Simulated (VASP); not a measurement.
# MnPt3 (Pm-3m) in VASP: a series of runs, part 2 of 2

VASP 6.6.1.

## 4. Single point, PBEsol (volume scaled by 0.8)

INCAR

```
SYSTEM = MnPt3
PREC     = Accurate       ! precision mode
ENCUT    = 520            ! plane-wave cutoff, eV
EDIFF    = 1E-7           ! SCF threshold, eV
ISMEAR   = -1             ! smearing method
SIGMA    = 0.08           ! smearing width, eV
LREAL    = .FALSE.        ! projectors in reciprocal space
LASPH    = .TRUE.         ! aspherical terms in the spheres
NELM     = 80             ! most SCF steps
ALGO     = Normal         ! electronic algorithm
ISIF     = 2              ! what is computed and relaxed
LWAVE    = .FALSE.        ! write WAVECAR
LCHARG   = .TRUE.         ! write CHGCAR
GGA      = PS             ! functional
LELF     = .TRUE.         ! ELF
LVHAR    = .TRUE.       
NBANDS   = 30             ! bands
```

KPOINTS

```
Automatic mesh
0
G
  8 8 8
  0 0 0
```

POSCAR

```
MnPt3
1.0
    3.6204392902      0.0000000000      0.0000000000
    0.0000000000      3.6204392902      0.0000000000
    0.0000000000      0.0000000000      3.6204392902
Mn Pt
1 3
Direct
    0.0000000000      0.0000000000      0.0000000000
    0.0000000000      0.5000000000      0.5000000000
    0.5000000000      0.0000000000      0.5000000000
    0.5000000000      0.5000000000      0.0000000000
```

Potentials or basis: VASP PAW PBE potentials, release 64 (Mn_pv, Pt).

On the command line:

```
$ cat potpaw_PBE.64/Mn_pv/POTCAR potpaw_PBE.64/Pt/POTCAR > POTCAR
$ mpirun -np 1 vasp_std > vasp.out
```

OUTCAR:

```text
SYSTEM = MnPt3
   PREC = Accurate
   ENCUT = 520
   EDIFF = 1E-7
   ISMEAR = -1
   LREAL = .FALSE.
   LASPH = .TRUE.
   NELM = 80
   ISIF = 2
   GGA = PS

 ion  position               nearest neighbor table
   1  0.000  0.000  0.000-   2 2.56   3 2.56   4 2.56   2 2.56   3 2.56   2 2.56   4 2.56   2 2.56
                             3 2.56   4 2.56   3 2.56   4 2.56
   2  0.000  0.500  0.500-   1 2.56   3 2.56   4 2.56   1 2.56   4 2.56   1 2.56   3 2.56   1 2.56
                             3 2.56   4 2.56   4 2.56   3 2.56
   3  0.500  0.000  0.500-   1 2.56   2 2.56   4 2.56   1 2.56   4 2.56   2 2.56   4 2.56   4 2.56
                             1 2.56   2 2.56   1 2.56   2 2.56
   4  0.500  0.500  0.000-   1 2.56   2 2.56   3 2.56   2 2.56   3 2.56   1 2.56   3 2.56   3 2.56
                             1 2.56   2 2.56   2 2.56   1 2.56

  LATTYP: Found a simple cubic cell.
 ALAT       =     3.6204392902

  Lattice vectors:

 A1 = (   3.6204392902,   0.0000000000,   0.0000000000)
 A2 = (   0.0000000000,   3.6204392902,   0.0000000000)
 A3 = (   0.0000000000,   0.0000000000,   3.6204392902)

Analysis of symmetry for initial positions (statically):
=====================================================================
 Subroutine PRICEL returns:
 Original cell was already a primitive cell.

 Routine SETGRP: Setting up the symmetry group for a
 simple cubic supercell.

 Subroutine GETGRP returns: Found 48 space group operations
[... 9 lines left out ...]

 Routine SETGRP: Setting up the symmetry group for a
 simple cubic supercell.

 Subroutine GETGRP returns: Found 48 space group operations
[... 11 lines left out ...]
                                     Primitive cell

  volume of cell :      47.4552

  direct lattice vectors                    reciprocal lattice vectors
     3.620439290  0.000000000  0.000000000     0.276209576  0.000000000  0.000000000
     0.000000000  3.620439290  0.000000000     0.000000000  0.276209576  0.000000000
     0.000000000  0.000000000  3.620439290     0.000000000  0.000000000  0.276209576

  length of vectors
     3.620439290  3.620439290  3.620439290     0.276209576  0.276209576  0.276209576

  position of ions in fractional coordinates (direct lattice)
     0.000000000  0.000000000  0.000000000
     0.000000000  0.500000000  0.500000000
     0.500000000  0.000000000  0.500000000
     0.500000000  0.500000000  0.000000000

  ion indices of the primitive-cell ions
   primitive index   ion index
                 1           1
                 2           2
                 3           3
                 4           4

----------------------------------------------------------------------------------------

 KPOINTS: Automatic mesh

Automatic generation of k-mesh.
 Grid dimensions read from file:
 generate k-points for:    8    8    8

 Generating k-lattice:

  Cartesian coordinates                     Fractional coordinates (reciprocal lattice)
     0.034526197  0.000000000  0.000000000     0.125000000  0.000000000  0.000000000
     0.000000000  0.034526197  0.000000000     0.000000000  0.125000000  0.000000000
     0.000000000  0.000000000  0.034526197     0.000000000  0.000000000  0.125000000

  Length of vectors
     0.034526197  0.034526197  0.034526197

  Shift w.r.t. Gamma in fractional coordinates (k-lattice)
     0.000000000  0.000000000  0.000000000

 Subroutine IBZKPT returns following result:
 ===========================================

 Found     35 irreducible k-points:

 Following reciprocal coordinates:
            Coordinates               Weight
  0.000000  0.000000  0.000000      1.000000
  0.125000  0.000000  0.000000      6.000000
  0.250000  0.000000  0.000000      6.000000
  0.375000  0.000000  0.000000      6.000000
  0.500000  0.000000  0.000000      3.000000
  0.125000  0.125000  0.000000     12.000000
[... 16 lines left out ...]
  0.375000  0.375000  0.125000     24.000000
  0.500000  0.375000  0.125000     24.000000
 [... further k-points ...]
   k-points           NKPTS =     35   k-points in BZ     NKDIM =     35   number of bands    NBANDS=     30
   number of dos      NEDOS =    301   number of ions     NIONS =      4
   total plane-waves  NPLWV =  21952
   dimension x,y,z NGX =    28 NGY =   28 NGZ =   28
   dimension x,y,z NGXF=    56 NGYF=   56 NGZF=   56
   ions per type =               1   3
   NGX,Y,Z   is equivalent  to a cutoff of  12.86, 12.86, 12.86 a.u.
   NGXF,Y,Z  is equivalent  to a cutoff of  25.71, 25.71, 25.71 a.u.
 SYSTEM =  MnPt3
   PREC   = accura    normal or accurate (medium, high low for compatibility)
   ISTART =      0    job   : 0-new  1-cont  2-samecut
   ICHARG =      2    charge: 1-file 2-atom 10-const
   ISPIN  =      1    spin polarized calculation?
   LNONCOLLINEAR =      F non collinear calculations
   LSORBIT =      F    spin-orbit coupling
   LASPH  =      T    aspherical Exc in radial PAW
   ENCUT  =  520.0 eV  38.22 Ry    6.18 a.u.   6.73  6.73  6.73*2*pi/ulx,y,z
   NELM   =     80;   NELMIN=  2; NELMDL= -5     # of ELM steps
   EDIFF  = 0.1E-06   stopping-criterion for ELM
   LREAL  =      F    real-space projection
   EDIFFG = 0.1E-05   stopping-criterion for IOM
   NSW    =      0    number of steps for IOM
   IBRION =     -1    ionic relax: 0-MD 1-quasi-New 2-CG
   NFREE  =      0    steps in history (QN), initial steepest desc. (CG)
   ISIF   =      2    stress and relaxation
   ISYM   =      2    0-nonsym 1-usesym 2-fastsym
   POTIM  = 0.5000    time-step for ionic-motion
   TEBEG  =    0.0;   TEEND  =   0.0 temperature during run
   PSTRESS=    0.0 pullay stress
   NELECT =      43.0000    total number of electrons
   NUPDOWN=      -1.0000    fix difference up-down
   EMIN   =  10.00;   EMAX   =-10.00  energy-range for DOS
   EFERMI =   0.00;   METHOD = LEGACY
   ISMEAR =    -1;   SIGMA  =   0.08  broadening in eV -4-tet -1-fermi 0-gaus
   EFERMI_NEDOS =   21; number of points for ismear=-14 and -15
   IALGO  =     38    algorithm
   IMIX   =      4    mixing-type and parameters
     AMIX     =   0.40;   BMIX     =  1.00
     AMIX_MAG =   1.60;   BMIX_MAG =  1.00
  volume/ion in A,a.u.               =      11.86        80.06
  Fermi-wavevector in a.u.,A,eV,Ry     =   1.584175  2.993656 34.145306  2.509609
  Thomas-Fermi vector in A             =   2.683833
   LORBIT       =      0    0 simple, 1 ext, 2 COOP (PROOUT), +10 PAW based schemes
   GGA     = PS    functional components
   LHFCALC =     F    Hartree Fock is set to
   AEXX    =    0.0000 exact exchange contribution
   IVDW    =     0    specifies the selected vdW correction
   LEPSILON=     F    determine dielectric tensor
   LRPA    =     F    only Hartree local field effects (RPA)
 non-spin polarized calculation
  energy-cutoff  :      520.00
  volume of cell :       47.46
 maximum number of plane-waves:      1328
 NGX is ok and might be reduce to    28
   NGX = 13   NGY = 13   NGZ = 13

 number of electron      42.9999967 magnetization

 Free energy of the ion-electron system (eV)
  ---------------------------------------------------
  ext. energy  EPLUGINS =         0.00000000
  ---------------------------------------------------
  free energy    TOTEN  =       -29.10807453 eV

  energy without entropy =      -28.98693033  energy(sigma->0) =      -29.04750243

 E-fermi :  14.7096     XC(G=0): -14.7371

 val. band max:       14.7071983671   @ k =   0.3750   0.3750   0.3750
 cond. band min:      14.7177558143   @ k =   0.5000   0.2500   0.2500
 fundamental gap:      0.0105574472
 Fermi energy:        14.7095909614

 k-point     1 :       0.0000    0.0000    0.0000
  band No.  band energies     occupation
      1     -33.2885      2.00000
      2     -33.2885      2.00000
      3     -33.2885      2.00000
      4       2.3552      2.00000
      5       4.8343      2.00000
      6       5.9975      2.00000
[... 22 lines left out ...]
     29      25.6981      0.00000
     30      26.5880      0.00000

 k-point     2 :       0.1250    0.0000    0.0000
  band No.  band energies     occupation
      1     -33.2905      2.00000
      2     -33.2890      2.00000
      3     -33.2890      2.00000
      4       2.6070      2.00000
      5       5.0139      2.00000
      6       6.0836      2.00000
[... 718 lines left out ...]
 k-point    24 :       0.5000    0.3750    0.1250
  band No.  band energies     occupation
      1     -33.2974      2.00000
      2     -33.2964      2.00000
      3     -33.2938      2.00000
      4       6.0823      2.00000
      5       6.5251      2.00000
      6       7.0922      2.00000
[... 22 lines left out ...]
     29      24.6464      0.00000
     30      26.6765      0.00000

 [... further k-points ...]

------------------------ aborting loop because EDIFF is reached ----------------------------------------

  FORCE on cell =-STRESS in cart. coord.  units (eV):
  Direction    XX          YY          ZZ          XY          YZ          ZX
  --------------------------------------------------------------------------------------
  -------------------------------------------------------------------------------------
  Total       20.9180304     20.9180304     20.9180304      0.0000000      0.0000000     -0.0000000
  in kB      706.2322792    706.2322792    706.2322792      0.0000000      0.0000000     -0.0000000
  external PRESSURE =     706.2322792 kB  Pullay stress =       0.0000000 kB

 VOLUME and BASIS-vectors are now :
 -----------------------------------------------------------------------------
  energy-cutoff  :      520.00
  volume of cell :       47.46
      direct lattice vectors                 reciprocal lattice vectors
     3.620439290  0.000000000  0.000000000     0.276209576  0.000000000  0.000000000
     0.000000000  3.620439290  0.000000000     0.000000000  0.276209576  0.000000000
     0.000000000  0.000000000  3.620439290     0.000000000  0.000000000  0.276209576

 POSITION                                       TOTAL-FORCE (eV/Angst)
 -----------------------------------------------------------------------------------
      0.00000      0.00000      0.00000         0.000000      0.000000      0.000000
      0.00000      1.81022      1.81022         0.000000      0.000000      0.000000
      1.81022      0.00000      1.81022         0.000000      0.000000      0.000000
      1.81022      1.81022      0.00000         0.000000      0.000000      0.000000
 -----------------------------------------------------------------------------------
    total drift:                                0.000000      0.000000      0.000000

  FREE ENERGIE OF THE ION-ELECTRON SYSTEM (eV)
  ---------------------------------------------------
  free  energy   TOTEN  =       -29.1080745333 eV

  energy  without entropy=      -28.9869303345  energy(sigma->0) =      -29.04750243
```

Run time: 47 s. Hardware: 1 thread of AMD EPYC 9R45 (Zen 5), shared host; peak memory 0.15 GiB.

What came out:

| Item | Value |
| --- | --- |
| Free energy | -29.1081 eV |
| Pressure | 70.6 GPa |

Levels at points of the mesh, in eV from the Fermi level:
```tsv
k point	band 17	band 18	band 19	band 20	band 21	band 22	band 23	band 24	band 25	band 26
(0.00, 0.00, 0.00)	0.71	0.71	0.71	0.73	0.73	1.25	1.25	1.25	1.57	1.57
(0.50, 0.00, 0.00)	-3.11	-2.90	-1.29	-1.06	-1.06	-0.68	0.06	0.71	1.25	8.84
(0.50, 0.50, 0.00)	-3.79	-3.17	-2.69	-2.36	-0.77	-0.71	-0.71	2.29	2.56	2.56
(0.50, 0.50, 0.50)	-1.18	-1.18	-1.18	0.05	0.05	0.05	0.71	0.71	0.71	0.81
```

Caveat: the PAW data sets were made with another functional, which shifts forces and pressure a little; spin-orbit coupling is left out, which moves the levels of the heavy elements. Spin polarisation is off, so any magnetic state and its effect on volume and gap are missing.

## 5. Single point, PBEsol (volume scaled by 0.86)

INCAR

```
SYSTEM = MnPt3
ALGO     = Normal         ! electronic algorithm
EDIFF    = 1E-6           ! SCF threshold, eV
ENCUT    = 520            ! plane-wave cutoff, eV
GGA      = PS             ! functional
ISIF     = 2              ! what is computed and relaxed
ISMEAR   = -1             ! smearing method
LASPH    = .True.         ! aspherical terms in the spheres
LCHARG   = .False.        ! write CHGCAR
LREAL    = .False.        ! projectors in reciprocal space
LWAVE    = .False.        ! write WAVECAR
NBANDS   = 30             ! bands
NELM     = 60             ! most SCF steps
PREC     = Accurate       ! precision mode
SIGMA    = 0.08           ! smearing width, eV
```

KPOINTS

```
k-points
0
Gamma
  8 8 8
  0 0 0
```

POSCAR

```
MnPt3
1.0
    3.7087773111      0.0000000000      0.0000000000
    0.0000000000      3.7087773111      0.0000000000
    0.0000000000      0.0000000000      3.7087773111
Mn Pt
1 3
Direct
    0.0000000000      0.0000000000      0.0000000000
    0.0000000000      0.5000000000      0.5000000000
    0.5000000000      0.0000000000      0.5000000000
    0.5000000000      0.5000000000      0.0000000000
```

On the command line:

```
$ cat potpaw_PBE.64/Mn_pv/POTCAR potpaw_PBE.64/Pt/POTCAR > POTCAR
$ mpirun -np 1 vasp_std > vasp.out
```

It took 42 s on 1 thread of AMD EPYC 9R45 (Zen 5), shared host; peak memory 0.16 GiB.

The run converged. Its results:

- Free energy: -30.2273 eV
- Pressure: 32.4 GPa

Levels at points of the mesh, in eV from the Fermi level:
| k point | band 18 | band 19 | band 20 | band 21 | band 22 | band 23 | band 24 | band 25 | band 26 | band 27 |
| --- | --- | --- | --- | --- | --- | --- | --- | --- | --- | --- |
| (0.00, 0.00, 0.00) | 0.58 | 0.58 | 0.64 | 0.64 | 1.10 | 1.10 | 1.10 | 1.60 | 1.60 | 1.60 |
| (0.50, 0.00, 0.00) | -2.60 | -1.18 | -0.92 | -0.92 | -0.56 | 0.06 | 0.59 | 1.10 | 8.38 | 8.38 |
| (0.50, 0.50, 0.00) | -2.80 | -2.40 | -2.15 | -0.65 | -0.61 | -0.61 | 2.06 | 2.28 | 2.28 | 2.61 |
| (0.50, 0.50, 0.50) | -0.97 | -0.97 | 0.00 | 0.00 | 0.00 | 0.63 | 0.63 | 0.63 | 0.72 | 0.72 |

Caveat: the PAW data sets were made with another functional, which shifts forces and pressure a little; spin-orbit coupling is left out, which moves the levels of the heavy elements.

## 6. Summary

| cell | gap on the mesh (eV) | pressure (GPa) |
| --- | --- | --- |
| a = 3.396 Å, 4 atoms | none | 250.1 |
| a = 3.528 Å, 4 atoms | none | 127.4 |
| a = 3.620 Å, 4 atoms | none | 70.6 |
| a = 3.709 Å, 4 atoms | none | 32.4 |

Alike in all rows: task single point; level PBEsol; potentials or basis VASP PAW PBE potentials, release 64 (Mn_pv, Pt); no spin polarisation; k mesh 8 × 8 × 8; cutoff (eV) 520; smearing fermi-dirac 0.08 eV.

Caveats: the PAW data sets were made with another functional, which shifts forces and pressure a little; spin-orbit coupling is left out, which moves the levels of the heavy elements.

Absolute energies hang on the potentials; compare differences alone.
